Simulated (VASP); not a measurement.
# Cr3Ga (Pm-3n) in VASP: single point with r2SCAN

Aim: the single point of Cr3Ga with r2SCAN.

All numbers are computed with VASP 6.6.1; they aren't measurements. Logs are shortened: lines on timing, memory, paths and dates and some standing lists are left out, and cuts for length are marked.

## (1) The cell of the first run

The structure is cubic, space group Pm-3n (No. 223). Conventional cell: a = 4.652 Å, b = 4.652 Å, c = 4.652 Å, α = 90.00°, β = 90.00°, γ = 90.00°. Within 3.1 Å of Cr (site symmetry -4m2) lie 10 Cr at 2.33 to 2.85 Å and 4 Ga at 2.60 Å. Ga (site symmetry m-3) has 12 Cr at 2.60 Å within 3.4 Å.

## (2) Single point, r2SCAN

POSCAR reads:

```
Cr3Ga
1.0
    4.6520000000      0.0000000000      0.0000000000
    0.0000000000      4.6520000000      0.0000000000
    0.0000000000      0.0000000000      4.6520000000
Cr Ga
6 2
Direct
    0.2500000000      0.0000000000      0.5000000000
    0.5000000000      0.7500000000      0.0000000000
    0.7500000000      0.0000000000      0.5000000000
    0.5000000000      0.2500000000      0.0000000000
    0.0000000000      0.5000000000      0.7500000000
    0.0000000000      0.5000000000      0.2500000000
    0.0000000000      0.0000000000      0.0000000000
    0.5000000000      0.5000000000      0.5000000000
```

INCAR.step1 reads:

```
PREC     = Accurate       # precision mode
ENCUT    = 520            # plane-wave cutoff, eV
ISMEAR   = -1             # smearing method
SIGMA    = 0.05           # smearing width, eV
LREAL    = False          # projectors in reciprocal space
LASPH    = True           # aspherical terms in the spheres
NELM     = 80             # most SCF steps
NBANDS   = 59             # bands
GGA      = PE             # functional
ALGO     = Normal         # electronic algorithm
EDIFF    = 1E-4           # SCF threshold, eV
LWAVE    = True           # write WAVECAR
LCHARG   = False          # write CHGCAR
```

INCAR.step2 reads:

```
PREC     = Accurate       # precision mode
ENCUT    = 520            # plane-wave cutoff, eV
EDIFF    = 1E-6           # SCF threshold, eV
ISMEAR   = -1             # smearing method
SIGMA    = 0.05           # smearing width, eV
LREAL    = False          # projectors in reciprocal space
LASPH    = True           # aspherical terms in the spheres
NELM     = 80             # most SCF steps
ALGO     = Normal         # electronic algorithm
ISIF     = 2              # what is computed and relaxed
LWAVE    = False          # write WAVECAR
LCHARG   = True           # write CHGCAR
METAGGA  = R2SCAN         # meta-GGA
LMIXTAU  = True         
LELF     = True           # ELF
LVHAR    = True         
NBANDS   = 59             # bands
ISTART   = 1
```

KPOINTS reads:

```
Automatic mesh
0
Gamma
  7 7 7
```

Potentials or basis: VASP PAW PBE potentials, release 64 (Cr_pv, Ga_d).

Command:

```sh
cat potpaw_PBE.64/Cr_pv/POTCAR potpaw_PBE.64/Ga_d/POTCAR > POTCAR
cp INCAR.step1 INCAR
mpirun -np 1 vasp_std > vasp.out
cp INCAR.step2 INCAR
mpirun -np 1 vasp_std > vasp.out
```

OUTCAR:

```text
PREC = Accurate
   ENCUT = 520
   EDIFF = 1E-6
   ISMEAR = -1
   LREAL = False
   LASPH = True
   NELM = 80
   ISIF = 2
   METAGGA = R2SCAN
   ISTART = 1

 ion  position               nearest neighbor table
   1  0.250  0.000  0.500-   3 2.33   3 2.33   8 2.60   7 2.60   8 2.60   7 2.60   4 2.85   2 2.85
                             4 2.85   5 2.85   5 2.85   6 2.85   6 2.85   2 2.85
   2  0.500  0.750  0.000-   4 2.33   4 2.33   8 2.60   8 2.60   7 2.60   7 2.60   1 2.85   1 2.85
                             3 2.85   5 2.85   6 2.85   5 2.85   6 2.85   3 2.85
   3  0.750  0.000  0.500-   1 2.33   1 2.33   8 2.60   7 2.60   8 2.60   7 2.60   4 2.85   2 2.85
                             4 2.85   5 2.85   5 2.85   6 2.85   6 2.85   2 2.85
   4  0.500  0.250  0.000-   2 2.33   2 2.33   8 2.60   8 2.60   7 2.60   7 2.60   3 2.85   1 2.85
                             3 2.85   5 2.85   6 2.85   5 2.85   6 2.85   1 2.85
   5  0.000  0.500  0.750-   6 2.33   6 2.33   8 2.60   7 2.60   7 2.60   8 2.60   3 2.85   4 2.85
                             1 2.85   3 2.85   1 2.85   2 2.85   4 2.85   2 2.85
   6  0.000  0.500  0.250-   5 2.33   5 2.33   8 2.60   7 2.60   7 2.60   8 2.60   3 2.85   4 2.85
                             1 2.85   3 2.85   1 2.85   2 2.85   4 2.85   2 2.85
   7  0.000  0.000  0.000-   1 2.60   2 2.60   3 2.60   4 2.60   5 2.60   6 2.60   1 2.60   3 2.60
                             5 2.60   6 2.60   2 2.60   4 2.60
   8  0.500  0.500  0.500-   1 2.60   2 2.60   3 2.60   4 2.60   5 2.60   6 2.60   2 2.60   4 2.60
                             1 2.60   3 2.60   5 2.60   6 2.60

  LATTYP: Found a simple cubic cell.
 ALAT       =     4.6520000000

  Lattice vectors:

 A1 = (   4.6520000000,   0.0000000000,   0.0000000000)
 A2 = (   0.0000000000,   4.6520000000,   0.0000000000)
 A3 = (   0.0000000000,   0.0000000000,   4.6520000000)

Analysis of symmetry for initial positions (statically):
=====================================================================
 Subroutine PRICEL returns:
 Original cell was already a primitive cell.

 Routine SETGRP: Setting up the symmetry group for a
 simple cubic supercell.

 Subroutine GETGRP returns: Found 48 space group operations
 (whereof 24 operations were pure point group operations)
 out of a pool of 48 trial point group operations.

The static configuration has the point symmetry T_h .
 The point group associated with its full space group is O_h .

Analysis of symmetry for dynamics (positions and initial velocities):
=====================================================================
 Subroutine PRICEL returns:
 Original cell was already a primitive cell.

 Routine SETGRP: Setting up the symmetry group for a
 simple cubic supercell.

 Subroutine GETGRP returns: Found 48 space group operations
 (whereof 24 operations were pure point group operations)
 out of a pool of 48 trial point group operations.

The dynamic configuration has the point symmetry T_h .
 The point group associated with its full space group is O_h .

 Subroutine INISYM returns: Found 48 space group operations
 (whereof 24 operations are pure point group operations),
 and found     1 'primitive' translations

----------------------------------------------------------------------------------------

                                     Primitive cell

  volume of cell :     100.6744

  direct lattice vectors                    reciprocal lattice vectors
     4.652000000  0.000000000  0.000000000     0.214961307  0.000000000  0.000000000
     0.000000000  4.652000000  0.000000000     0.000000000  0.214961307  0.000000000
     0.000000000  0.000000000  4.652000000     0.000000000  0.000000000  0.214961307

  length of vectors
     4.652000000  4.652000000  4.652000000     0.214961307  0.214961307  0.214961307

  position of ions in fractional coordinates (direct lattice)
     0.250000000  0.000000000  0.500000000
     0.500000000  0.750000000  0.000000000
     0.750000000  0.000000000  0.500000000
     0.500000000  0.250000000  0.000000000
     0.000000000  0.500000000  0.750000000
     0.000000000  0.500000000  0.250000000
     0.000000000  0.000000000  0.000000000
     0.500000000  0.500000000  0.500000000

  ion indices of the primitive-cell ions
   primitive index   ion index
                 1           1
                 2           2
                 3           3
                 4           4
                 5           5
                 6           6
                 7           7
                 8           8

----------------------------------------------------------------------------------------

 KPOINTS: Automatic mesh

Automatic generation of k-mesh.
 Grid dimensions read from file:
 generate k-points for:    7    7    7

 Generating k-lattice:

  Cartesian coordinates                     Fractional coordinates (reciprocal lattice)
     0.030708758  0.000000000  0.000000000     0.142857143  0.000000000  0.000000000
     0.000000000  0.030708758  0.000000000     0.000000000  0.142857143  0.000000000
     0.000000000  0.000000000  0.030708758     0.000000000  0.000000000  0.142857143

  Length of vectors
     0.030708758  0.030708758  0.030708758

  Shift w.r.t. Gamma in fractional coordinates (k-lattice)
     0.000000000  0.000000000  0.000000000

 Subroutine IBZKPT returns following result:
 ===========================================

 Found     20 irreducible k-points:

 Following reciprocal coordinates:
            Coordinates               Weight
  0.000000  0.000000  0.000000      1.000000
  0.142857  0.000000  0.000000      6.000000
  0.285714  0.000000  0.000000      6.000000
  0.428571  0.000000  0.000000      6.000000
  0.142857  0.142857  0.000000     12.000000
  0.285714  0.142857  0.000000     24.000000
[... 12 lines left out ...]
  0.428571  0.428571  0.285714     24.000000
  0.428571  0.428571  0.428571      8.000000
   k-points           NKPTS =     20   k-points in BZ     NKDIM =     20   number of bands    NBANDS=     59
   number of dos      NEDOS =    301   number of ions     NIONS =      8
   total plane-waves  NPLWV =  46656
   dimension x,y,z NGX =    36 NGY =   36 NGZ =   36
   dimension x,y,z NGXF=    72 NGYF=   72 NGZF=   72
   ions per type =               6   2
   NGX,Y,Z   is equivalent  to a cutoff of  12.87, 12.87, 12.87 a.u.
   NGXF,Y,Z  is equivalent  to a cutoff of  25.73, 25.73, 25.73 a.u.
 SYSTEM =  unknown system
   PREC   = accura    normal or accurate (medium, high low for compatibility)
   ISTART =      1    job   : 0-new  1-cont  2-samecut
   ICHARG =      0    charge: 1-file 2-atom 10-const
   ISPIN  =      1    spin polarized calculation?
   LNONCOLLINEAR =      F non collinear calculations
   LSORBIT =      F    spin-orbit coupling
   LASPH  =      T    aspherical Exc in radial PAW
   ENCUT  =  520.0 eV  38.22 Ry    6.18 a.u.   8.65  8.65  8.65*2*pi/ulx,y,z
   NELM   =     80;   NELMIN=  2; NELMDL=  0     # of ELM steps
   EDIFF  = 0.1E-05   stopping-criterion for ELM
   LREAL  =      F    real-space projection
   EDIFFG = 0.1E-04   stopping-criterion for IOM
   NSW    =      0    number of steps for IOM
   IBRION =     -1    ionic relax: 0-MD 1-quasi-New 2-CG
   NFREE  =      0    steps in history (QN), initial steepest desc. (CG)
   ISIF   =      2    stress and relaxation
   ISYM   =      2    0-nonsym 1-usesym 2-fastsym
   POTIM  = 0.5000    time-step for ionic-motion
   TEBEG  =    0.0;   TEEND  =   0.0 temperature during run
   PSTRESS=    0.0 pullay stress
   NELECT =      98.0000    total number of electrons
   NUPDOWN=      -1.0000    fix difference up-down
   EMIN   =  10.00;   EMAX   =-10.00  energy-range for DOS
   EFERMI =   0.00;   METHOD = LEGACY
   ISMEAR =    -1;   SIGMA  =   0.05  broadening in eV -4-tet -1-fermi 0-gaus
   EFERMI_NEDOS =   21; number of points for ismear=-14 and -15
   IALGO  =     38    algorithm
   IMIX   =      4    mixing-type and parameters
     AMIX     =   0.40;   BMIX     =  1.00
     AMIX_MAG =   1.60;   BMIX_MAG =  1.00
  volume/ion in A,a.u.               =      12.58        84.92
  Fermi-wavevector in a.u.,A,eV,Ry     =   1.622472  3.066027 35.816176  2.632415
  Thomas-Fermi vector in A             =   2.716079
   LORBIT       =      0    0 simple, 1 ext, 2 COOP (PROOUT), +10 PAW based schemes
   METAGGA = R2SCAN    functional components
   LHFCALC =     F    Hartree Fock is set to
   AEXX    =    0.0000 exact exchange contribution
   IVDW    =     0    specifies the selected vdW correction
   LEPSILON=     F    determine dielectric tensor
   LRPA    =     F    only Hartree local field effects (RPA)
 non-spin polarized calculation
  energy-cutoff  :      520.00
  volume of cell :      100.67
 maximum number of plane-waves:      2729
 NGX is ok and might be reduce to    36
   NGX = 17   NGY = 17   NGZ = 17

 number of electron      97.9999947 magnetization

 Free energy of the ion-electron system (eV)
  ---------------------------------------------------
  ext. energy  EPLUGINS =         0.00000000
  ---------------------------------------------------
  free energy    TOTEN  =      -111.86633224 eV

  energy without entropy =     -111.81803229  energy(sigma->0) =     -111.84218226

 E-fermi :   9.5358     XC(G=0): -14.4686

 val. band max:        9.5109489281   @ k =   0.4286   0.4286   0.1429
 cond. band min:       9.5456422888   @ k =   0.4286   0.2857   0.0000
 fundamental gap:      0.0346933607
 Fermi energy:         9.5357800874

 k-point     1 :       0.0000    0.0000    0.0000
  band No.  band energies     occupation
      1     -35.7580      2.00000
      2     -35.7580      2.00000
      3     -35.6691      2.00000
      4     -35.2670      2.00000
      5     -35.2670      2.00000
      6     -35.2670      2.00000
[... 51 lines left out ...]
     58      11.2988      0.00000
     59      11.2988      0.00000

 k-point     2 :       0.1429    0.0000    0.0000
  band No.  band energies     occupation
      1     -35.7561      2.00000
      2     -35.7335      2.00000
      3     -35.6475      2.00000
      4     -35.2654      2.00000
      5     -35.2654      2.00000
      6     -35.2550      2.00000
[... 1112 lines left out ...]
      3     -35.3381      2.00000
      4     -35.2199      2.00000
      5     -35.2199      2.00000
      6     -35.1621      2.00000
[... 51 lines left out ...]
     58      10.6500      0.00000
     59      10.8987      0.00000

------------------------ aborting loop because EDIFF is reached ----------------------------------------

  FORCE on cell =-STRESS in cart. coord.  units (eV):
  Direction    XX          YY          ZZ          XY          YZ          ZX
  --------------------------------------------------------------------------------------
  -------------------------------------------------------------------------------------
  Total       -8.0358642     -8.0358642     -8.0358642     -0.0000000      0.0000000      0.0000000
  in kB     -127.8863088   -127.8863088   -127.8863088     -0.0000000      0.0000000      0.0000000
  external PRESSURE =    -127.8863088 kB  Pullay stress =       0.0000000 kB

 VOLUME and BASIS-vectors are now :
 -----------------------------------------------------------------------------
  energy-cutoff  :      520.00
  volume of cell :      100.67
      direct lattice vectors                 reciprocal lattice vectors
     4.652000000  0.000000000  0.000000000     0.214961307  0.000000000  0.000000000
     0.000000000  4.652000000  0.000000000     0.000000000  0.214961307  0.000000000
     0.000000000  0.000000000  4.652000000     0.000000000  0.000000000  0.214961307

 POSITION                                       TOTAL-FORCE (eV/Angst)
 -----------------------------------------------------------------------------------
      1.16300      0.00000      2.32600         0.000000     -0.000000      0.000000
      2.32600      3.48900      0.00000         0.000000     -0.000000     -0.000000
      3.48900      0.00000      2.32600        -0.000000      0.000000     -0.000000
      2.32600      1.16300      0.00000        -0.000000      0.000000      0.000000
      0.00000      2.32600      3.48900         0.000000     -0.000000     -0.000000
      0.00000      2.32600      1.16300        -0.000000      0.000000      0.000000
      0.00000      0.00000      0.00000         0.000000      0.000000      0.000000
      2.32600      2.32600      2.32600         0.000000      0.000000      0.000000
 -----------------------------------------------------------------------------------
    total drift:                                0.000000      0.000000     -0.000000

  FREE ENERGIE OF THE ION-ELECTRON SYSTEM (eV)
  ---------------------------------------------------
  free  energy   TOTEN  =      -111.8663322407 eV

  energy  without entropy=     -111.8180322876  energy(sigma->0) =     -111.84218226
```

Run time: 6.4 min. Hardware: 1 thread of Intel Xeon Platinum 8488C (Sapphire Rapids), shared host; peak memory 0.26 GiB.

What came out:

| Item | Value |
| --- | --- |
| Free energy | -111.8663 eV |
| Pressure | -12.8 GPa |
| Band gap on the k mesh | zero (bands 49 and 50 overlap by 1.39 eV) |

Caveat: the cell stands under tension; the PAW data sets were made with another functional, which shifts forces and pressure a little; the run has no spin polarisation. Spin polarisation is off, so any magnetic state and its effect on volume and gap are missing.
